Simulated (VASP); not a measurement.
# MoPbO3 (Pm-3m) in VASP: a series of runs

MoPbO3 is run at these levels: PBEsol, BLYP, r2SCAN; tasks: single point.

Everything below comes from runs of VASP 6.6.1. Logs are shortened: lines on timing, memory, paths and dates and some standing lists are left out, and cuts for length are marked.

### Step 1. The cell of the first run

Symmetry: Pm-3m, No. 221, cubic system. The conventional cell has a = 4.108 Å, b = 4.108 Å, c = 4.108 Å, α = 90.00°, β = 90.00°, γ = 90.00°. Within 2.7 Å of Mo (site symmetry m-3m) lie 6 O at 2.05 Å. Within 3.8 Å of Pb (site symmetry m-3m) lie 12 O at 2.90 Å and 8 Mo at 3.56 Å. O (site symmetry 4/mmm) has 2 Mo at 2.05 Å within 2.7 Å.

### Step 2. Single point, PBEsol

Input file INCAR:

```
SYSTEM = MoPbO3
PREC = Accurate
ENCUT = 520
EDIFF = 1E-7
ISMEAR = -1
SIGMA = 0.15
LREAL = .FALSE.
LASPH = .TRUE.
NELM = 100
ALGO = Normal
ISIF = 2
LWAVE = .FALSE.
LCHARG = .FALSE.
GGA = PS
NBANDS = 31
```

Input file KPOINTS:

```
Automatic mesh
0
G
  6 6 6
  0 0 0
```

Input file POSCAR:

```
MoPbO3
1.0
    4.1075460000      0.0000000000      0.0000000000
    0.0000000000      4.1075460000      0.0000000000
    0.0000000000      0.0000000000      4.1075460000
Mo Pb O
1 1 3
Direct
    0.5000000000      0.5000000000      0.5000000000
    0.0000000000      0.0000000000      0.0000000000
    0.5000000000      0.5000000000      0.0000000000
    0.5000000000      0.0000000000      0.5000000000
    0.0000000000      0.5000000000      0.5000000000
```

Potentials or basis: VASP PAW PBE potentials, release 64 (Mo_sv, Pb_d, O).

The run is started by

```console
> cat potpaw_PBE.64/Mo_sv/POTCAR potpaw_PBE.64/Pb_d/POTCAR potpaw_PBE.64/O/POTCAR > POTCAR
> mpirun -np 1 vasp_std > vasp.out
```

OUTCAR:

```text
SYSTEM = MoPbO3
   PREC = Accurate
   ENCUT = 520
   EDIFF = 1E-7
   ISMEAR = -1
   LREAL = .FALSE.
   LASPH = .TRUE.
   NELM = 100
   ISIF = 2
   GGA = PS

 ion  position               nearest neighbor table
   1  0.500  0.500  0.500-   3 2.05   4 2.05   5 2.05   3 2.05   4 2.05   5 2.05   2 3.56   2 3.56
                             2 3.56   2 3.56   2 3.56   2 3.56   2 3.56   2 3.56
   2  0.000  0.000  0.000-   3 2.90   4 2.90   5 2.90   4 2.90   5 2.90   3 2.90   5 2.90   5 2.90
                             3 2.90   4 2.90   4 2.90   3 2.90   1 3.56   1 3.56   1 3.56   1 3.56
   3  0.500  0.500  0.000-   1 2.05   1 2.05   2 2.90   2 2.90   2 2.90   2 2.90
   4  0.500  0.000  0.500-   1 2.05   1 2.05   2 2.90   2 2.90   2 2.90   2 2.90
   5  0.000  0.500  0.500-   1 2.05   1 2.05   2 2.90   2 2.90   2 2.90   2 2.90

  LATTYP: Found a simple cubic cell.
 ALAT       =     4.1075460000

  Lattice vectors:

 A1 = (   4.1075460000,   0.0000000000,   0.0000000000)
 A2 = (   0.0000000000,   4.1075460000,   0.0000000000)
 A3 = (   0.0000000000,   0.0000000000,   4.1075460000)

Analysis of symmetry for initial positions (statically):
=====================================================================
 Subroutine PRICEL returns:
 Original cell was already a primitive cell.

 Routine SETGRP: Setting up the symmetry group for a
 simple cubic supercell.

 Subroutine GETGRP returns: Found 48 space group operations
 (whereof 48 operations were pure point group operations)
 out of a pool of 48 trial point group operations.

The static configuration has the point symmetry O_h .

Analysis of symmetry for dynamics (positions and initial velocities):
=====================================================================
 Subroutine PRICEL returns:
 Original cell was already a primitive cell.

 Routine SETGRP: Setting up the symmetry group for a
 simple cubic supercell.

 Subroutine GETGRP returns: Found 48 space group operations
 (whereof 48 operations were pure point group operations)
 out of a pool of 48 trial point group operations.

The dynamic configuration has the point symmetry O_h .

 Subroutine INISYM returns: Found 48 space group operations
 (whereof 48 operations are pure point group operations),
 and found     1 'primitive' translations

----------------------------------------------------------------------------------------

[... 93 lines left out ...]
   EDIFF  = 0.1E-06   stopping-criterion for ELM
   LREAL  =      F    real-space projection
   EDIFFG = 0.1E-05   stopping-criterion for IOM
   NSW    =      0    number of steps for IOM
   IBRION =     -1    ionic relax: 0-MD 1-quasi-New 2-CG
   NFREE  =      0    steps in history (QN), initial steepest desc. (CG)
   ISIF   =      2    stress and relaxation
   ISYM   =      2    0-nonsym 1-usesym 2-fastsym
   POTIM  = 0.5000    time-step for ionic-motion
   TEBEG  =    0.0;   TEEND  =   0.0 temperature during run
   PSTRESS=    0.0 pullay stress
   NELECT =      46.0000    total number of electrons
   NUPDOWN=      -1.0000    fix difference up-down
   EMIN   =  10.00;   EMAX   =-10.00  energy-range for DOS
   EFERMI =   0.00;   METHOD = LEGACY
   ISMEAR =    -1;   SIGMA  =   0.15  broadening in eV -4-tet -1-fermi 0-gaus
   EFERMI_NEDOS =   21; number of points for ismear=-14 and -15
   IALGO  =     38    algorithm
   IMIX   =      4    mixing-type and parameters
     AMIX     =   0.40;   BMIX     =  1.00
     AMIX_MAG =   1.60;   BMIX_MAG =  1.00
  volume/ion in A,a.u.               =      13.86        93.53
  Fermi-wavevector in a.u.,A,eV,Ry     =   1.428055  2.698633 27.746929  2.039342
  Thomas-Fermi vector in A             =   2.548158
   LORBIT       =      0    0 simple, 1 ext, 2 COOP (PROOUT), +10 PAW based schemes
   GGA     = PS    functional components
   LHFCALC =     F    Hartree Fock is set to
   AEXX    =    0.0000 exact exchange contribution
   IVDW    =     0    specifies the selected vdW correction
   LEPSILON=     F    determine dielectric tensor
   LRPA    =     F    only Hartree local field effects (RPA)
 non-spin polarized calculation
  energy-cutoff  :      520.00
  volume of cell :       69.30
 maximum number of plane-waves:      1890
 NGX is ok and might be reduce to    32
   NGX = 15   NGY = 15   NGZ = 15

 number of electron      46.0000019 magnetization

 Free energy of the ion-electron system (eV)
  ---------------------------------------------------
  ext. energy  EPLUGINS =         0.00000000
  ---------------------------------------------------
  free energy    TOTEN  =       -39.19169408 eV

  energy without entropy =      -39.00050965  energy(sigma->0) =      -39.09610186

 E-fermi :   7.9670     XC(G=0): -11.5148

 val. band max:        7.9589123056   @ k =   0.3333   0.3333   0.1667
 cond. band min:       8.0634367319   @ k =   0.5000   0.3333   0.1667
 fundamental gap:      0.1045244263
 Fermi energy:         7.9670332481

 k-point     1 :       0.0000    0.0000    0.0000
  band No.  band energies     occupation
      1     -54.6746      2.00000
      2     -28.7818      2.00000
      3     -28.7818      2.00000
      4     -28.7818      2.00000
      5     -11.9978      2.00000
      6     -11.2759      2.00000
[... 669 lines left out ...]
     30      14.2693      0.00000
     31      15.6537      0.00000

------------------------ aborting loop because EDIFF is reached ----------------------------------------

  FORCE on cell =-STRESS in cart. coord.  units (eV):
  Direction    XX          YY          ZZ          XY          YZ          ZX
  --------------------------------------------------------------------------------------
  -------------------------------------------------------------------------------------
  Total       -6.9203589     -6.9203589     -6.9203589     -0.0000000     -0.0000000      0.0000000
  in kB     -159.9896526   -159.9896526   -159.9896526     -0.0000000     -0.0000000      0.0000000
  external PRESSURE =    -159.9896526 kB  Pullay stress =       0.0000000 kB

 VOLUME and BASIS-vectors are now :
 -----------------------------------------------------------------------------
  energy-cutoff  :      520.00
  volume of cell :       69.30
      direct lattice vectors                 reciprocal lattice vectors
     4.107546000  0.000000000  0.000000000     0.243454364  0.000000000  0.000000000
     0.000000000  4.107546000  0.000000000     0.000000000  0.243454364  0.000000000
     0.000000000  0.000000000  4.107546000     0.000000000  0.000000000  0.243454364

 POSITION                                       TOTAL-FORCE (eV/Angst)
 -----------------------------------------------------------------------------------
      2.05377      2.05377      2.05377         0.000000      0.000000      0.000000
      0.00000      0.00000      0.00000         0.000000      0.000000      0.000000
      2.05377      2.05377      0.00000         0.000000      0.000000      0.000000
      2.05377      0.00000      2.05377         0.000000      0.000000      0.000000
      0.00000      2.05377      2.05377         0.000000      0.000000      0.000000
 -----------------------------------------------------------------------------------
    total drift:                                0.000000     -0.000000     -0.000000

  FREE ENERGIE OF THE ION-ELECTRON SYSTEM (eV)
  ---------------------------------------------------
  free  energy   TOTEN  =       -39.1916940826 eV

  energy  without entropy=      -39.0005096474  energy(sigma->0) =      -39.09610186
```

Run time: 26 s. Hardware: 1 thread of Intel Xeon Platinum 8375C at 2.90GHz (Ice Lake), shared host; peak memory 0.19 GiB.

What came out:

```
Free energy            : -39.1917 eV
Pressure               : -16.0 GPa
Band gap on the k mesh : zero (band 23 reaches 9.16 eV, above the bottom of band 24 at 6.45 eV)
```

Caveat: the PAW data sets were made with another functional, which shifts forces and pressure a little; spin-orbit coupling is left out, which moves the levels of the heavy elements.

### Step 3. Single point, BLYP

Input file INCAR:

```
PREC = Accurate ; ENCUT = 520
EDIFF = 1E-7 ; ISMEAR = -1
SIGMA = 0.15 ; LREAL = F
LASPH = T ; NELM = 80
ALGO = Normal ; ISIF = 2
LWAVE = F ; LCHARG = F
GGA = B5 ; ALDAX = 1.0
AGGAX = 1.0 ; AGGAC = 1.0
ALDAC = 0.0 ; NBANDS = 31
```

Input file KPOINTS:

```
regular mesh
0
Gamma
  6 6 6
```

POSCAR is that of step 2.

Potentials or basis: VASP PAW PBE potentials, release 64 (Mo_sv, Pb_d, O).

The run is started by

```console
> cat potpaw_PBE.64/Mo_sv/POTCAR potpaw_PBE.64/Pb_d/POTCAR potpaw_PBE.64/O/POTCAR > POTCAR
> mpirun -np 1 vasp_std > vasp.out
```

Wall time 46 s (1 thread of Intel Xeon Platinum 8375C at 2.90GHz (Ice Lake), shared host); peak memory 0.2 GiB.

Results (log left out):

* Free energy: -34.8970 eV
* Pressure: -3.5 GPa
* Band gap on the k mesh: zero (band 23 reaches 9.71 eV, above the bottom of band 24 at 7.09 eV)

Levels at points of the mesh, in eV from the Fermi level:
| k point | band 18 | band 19 | band 20 | band 21 | band 22 | band 23 | band 24 | band 25 | band 26 | band 27 |
| --- | --- | --- | --- | --- | --- | --- | --- | --- | --- | --- |
| (0.00, 0.00, 0.00) | -3.92 | -3.92 | -3.69 | -3.69 | -3.69 | -1.47 | -1.47 | -1.47 | 1.41 | 1.41 |
| (0.50, 0.00, 0.00) | -4.99 | -4.12 | -3.62 | -3.62 | -2.93 | -1.45 | 0.00 | 0.59 | 0.59 | 1.42 |
| (0.50, 0.50, 0.00) | -5.21 | -5.21 | -4.65 | -4.50 | -2.94 | 0.61 | 0.61 | 1.50 | 1.96 | 1.96 |
| (0.50, 0.50, 0.50) | -7.50 | -7.25 | -2.96 | -2.96 | -2.96 | 1.15 | 1.15 | 1.15 | 3.40 | 3.40 |

Caveat: the PAW data sets were made with another functional, which shifts forces and pressure a little; spin-orbit coupling is left out, which moves the levels of the heavy elements.

### Step 4. Single point, r2SCAN

POSCAR is that of step 3.

Input file INCAR.step1:

```
SYSTEM = MoPbO3
PREC = Accurate
ENCUT = 520
ISMEAR = -1
SIGMA = 0.15
LREAL = .FALSE.
LASPH = .TRUE.
NELM = 60
NBANDS = 31
GGA = PE
ALGO = Normal
EDIFF = 1E-4
LWAVE = .TRUE.
LCHARG = .FALSE.
```

Input file INCAR.step2:

```
SYSTEM = MoPbO3
PREC = Accurate
ENCUT = 520
EDIFF = 1E-7
ISMEAR = -1
SIGMA = 0.15
LREAL = .FALSE.
LASPH = .TRUE.
NELM = 60
ALGO = Normal
ISIF = 2
LWAVE = .FALSE.
LCHARG = .FALSE.
METAGGA = R2SCAN
LMIXTAU = .TRUE.
NBANDS = 31
ISTART = 1
```

Input file KPOINTS:

```
Automatic mesh
0
G
  6 6 6
  0 0 0
```

Potentials or basis: VASP PAW PBE potentials, release 64 (Mo_sv, Pb_d, O).

The run is started by

```console
> cat potpaw_PBE.64/Mo_sv/POTCAR potpaw_PBE.64/Pb_d/POTCAR potpaw_PBE.64/O/POTCAR > POTCAR
> cp INCAR.step1 INCAR
> mpirun -np 1 vasp_std > vasp.out
> cp INCAR.step2 INCAR
> mpirun -np 1 vasp_std > vasp.out
```

OUTCAR:

```text
SYSTEM = MoPbO3
   PREC = Accurate
   ENCUT = 520
   EDIFF = 1E-7
   ISMEAR = -1
   LREAL = .FALSE.
   LASPH = .TRUE.
   NELM = 60
   ISIF = 2
   METAGGA = R2SCAN
   ISTART = 1

 ion  position               nearest neighbor table
   1  0.500  0.500  0.500-   3 2.05   4 2.05   5 2.05   3 2.05   4 2.05   5 2.05   2 3.56   2 3.56
                             2 3.56   2 3.56   2 3.56   2 3.56   2 3.56   2 3.56
   2  0.000  0.000  0.000-   3 2.90   4 2.90   5 2.90   4 2.90   5 2.90   3 2.90   5 2.90   5 2.90
                             3 2.90   4 2.90   4 2.90   3 2.90   1 3.56   1 3.56   1 3.56   1 3.56
   3  0.500  0.500  0.000-   1 2.05   1 2.05   2 2.90   2 2.90   2 2.90   2 2.90
   4  0.500  0.000  0.500-   1 2.05   1 2.05   2 2.90   2 2.90   2 2.90   2 2.90
   5  0.000  0.500  0.500-   1 2.05   1 2.05   2 2.90   2 2.90   2 2.90   2 2.90

  LATTYP: Found a simple cubic cell.
 ALAT       =     4.1075460000

  Lattice vectors:

 A1 = (   4.1075460000,   0.0000000000,   0.0000000000)
 A2 = (   0.0000000000,   4.1075460000,   0.0000000000)
 A3 = (   0.0000000000,   0.0000000000,   4.1075460000)

Analysis of symmetry for initial positions (statically):
=====================================================================
 Subroutine PRICEL returns:
 Original cell was already a primitive cell.

 Routine SETGRP: Setting up the symmetry group for a
 simple cubic supercell.

 Subroutine GETGRP returns: Found 48 space group operations
 (whereof 48 operations were pure point group operations)
 out of a pool of 48 trial point group operations.

The static configuration has the point symmetry O_h .

Analysis of symmetry for dynamics (positions and initial velocities):
=====================================================================
 Subroutine PRICEL returns:
 Original cell was already a primitive cell.

 Routine SETGRP: Setting up the symmetry group for a
 simple cubic supercell.
[... 123 lines left out ...]
   IALGO  =     38    algorithm
   IMIX   =      4    mixing-type and parameters
     AMIX     =   0.40;   BMIX     =  1.00
     AMIX_MAG =   1.60;   BMIX_MAG =  1.00
  volume/ion in A,a.u.               =      13.86        93.53
  Fermi-wavevector in a.u.,A,eV,Ry     =   1.428055  2.698633 27.746929  2.039342
  Thomas-Fermi vector in A             =   2.548158
   LORBIT       =      0    0 simple, 1 ext, 2 COOP (PROOUT), +10 PAW based schemes
   METAGGA = R2SCAN    functional components
   LHFCALC =     F    Hartree Fock is set to
   AEXX    =    0.0000 exact exchange contribution
   IVDW    =     0    specifies the selected vdW correction
   LEPSILON=     F    determine dielectric tensor
   LRPA    =     F    only Hartree local field effects (RPA)
 non-spin polarized calculation
  energy-cutoff  :      520.00
  volume of cell :       69.30
 maximum number of plane-waves:      1890
 NGX is ok and might be reduce to    32
   NGX = 15   NGY = 15   NGZ = 15

 number of electron      46.0000019 magnetization

 Free energy of the ion-electron system (eV)
  ---------------------------------------------------
  ext. energy  EPLUGINS =         0.00000000
  ---------------------------------------------------
  free energy    TOTEN  =      -108.61628824 eV

  energy without entropy =     -108.42315877  energy(sigma->0) =     -108.51972351

 E-fermi :   8.1434     XC(G=0): -11.9114

 val. band max:        7.6726876674   @ k =   0.1667   0.1667   0.0000
 cond. band min:       8.1724362233   @ k =   0.3333   0.3333   0.1667
 fundamental gap:      0.4997485559
 Fermi energy:         8.1433805498

 k-point     1 :       0.0000    0.0000    0.0000
  band No.  band energies     occupation
      1     -56.6303      2.00000
      2     -29.9615      2.00000
      3     -29.9615      2.00000
      4     -29.9615      2.00000
      5     -13.1664      2.00000
      6     -12.4817      2.00000
[... 669 lines left out ...]
     30      14.7429      0.00000
     31      16.5002      0.00000

------------------------ aborting loop because EDIFF is reached ----------------------------------------

  FORCE on cell =-STRESS in cart. coord.  units (eV):
  Direction    XX          YY          ZZ          XY          YZ          ZX
  --------------------------------------------------------------------------------------
  -------------------------------------------------------------------------------------
  Total       -5.7970497     -5.7970497     -5.7970497      0.0000000      0.0000000      0.0000000
  in kB     -134.0202126   -134.0202126   -134.0202126      0.0000000      0.0000000      0.0000000
  external PRESSURE =    -134.0202126 kB  Pullay stress =       0.0000000 kB

 VOLUME and BASIS-vectors are now :
 -----------------------------------------------------------------------------
  energy-cutoff  :      520.00
  volume of cell :       69.30
      direct lattice vectors                 reciprocal lattice vectors
     4.107546000  0.000000000  0.000000000     0.243454364  0.000000000  0.000000000
     0.000000000  4.107546000  0.000000000     0.000000000  0.243454364  0.000000000
     0.000000000  0.000000000  4.107546000     0.000000000  0.000000000  0.243454364

 POSITION                                       TOTAL-FORCE (eV/Angst)
 -----------------------------------------------------------------------------------
      2.05377      2.05377      2.05377         0.000000      0.000000      0.000000
      0.00000      0.00000      0.00000         0.000000      0.000000      0.000000
      2.05377      2.05377      0.00000         0.000000      0.000000      0.000000
      2.05377      0.00000      2.05377         0.000000      0.000000      0.000000
      0.00000      2.05377      2.05377         0.000000      0.000000      0.000000
 -----------------------------------------------------------------------------------
    total drift:                                0.000000     -0.000000     -0.000000

  FREE ENERGIE OF THE ION-ELECTRON SYSTEM (eV)
  ---------------------------------------------------
  free  energy   TOTEN  =      -108.6162882405 eV

  energy  without entropy=     -108.4231587740  energy(sigma->0) =     -108.51972351
```

It took 84 s on 1 thread of Intel Xeon Platinum 8375C at 2.90GHz (Ice Lake), shared host; peak memory 0.21 GiB.

Results:

- Free energy: -108.6163 eV
- Pressure: -13.4 GPa
- Band gap on the k mesh: zero (band 23 reaches 9.34 eV, above the bottom of band 24 at 6.63 eV)

Levels at points of the mesh, in eV from the Fermi level:
| k point | band 19 | band 20 | band 21 | band 22 | band 23 | band 24 | band 25 | band 26 |
| --- | --- | --- | --- | --- | --- | --- | --- | --- |
| (0.00, 0.00, 0.00) | -4.24 | -3.98 | -3.98 | -3.98 | -1.52 | -1.52 | -1.52 | 1.52 |
| (0.50, 0.00, 0.00) | -4.45 | -3.92 | -3.92 | -3.16 | -1.50 | 0.08 | 0.59 | 0.59 |
| (0.50, 0.50, 0.00) | -5.54 | -4.89 | -4.83 | -3.21 | 0.62 | 0.62 | 1.54 | 2.12 |
| (0.50, 0.50, 0.50) | -7.65 | -3.24 | -3.24 | -3.24 | 1.19 | 1.19 | 1.19 | 3.64 |

Caveat: the PAW data sets were made with another functional, which shifts forces and pressure a little; spin-orbit coupling is left out, which moves the levels of the heavy elements.

### Step 5. Overview

```tsv
level	gap on the mesh (eV)	pressure (GPa)
PBEsol	none	-16.0
BLYP	none	-3.5
r2SCAN	none	-13.4
```

Alike in all rows: task single point; potentials or basis VASP PAW PBE potentials, release 64 (Mo_sv, Pb_d, O); no spin polarisation; cell as given; k mesh 6 × 6 × 6; cutoff (eV) 520; smearing fermi-dirac 0.15 eV.

Every run on the cell as given and a fine mesh finds a metal. The pressure there spans -16.0 GPa (PBEsol) to -3.5 GPa (BLYP); a positive pressure means that this level wants a larger cell, a negative one a smaller.

Caveats: the PAW data sets were made with another functional, which shifts forces and pressure a little; spin-orbit coupling is left out, which moves the levels of the heavy elements.

Total energies depend on the potentials used, so only differences within one code and one set of settings carry meaning.
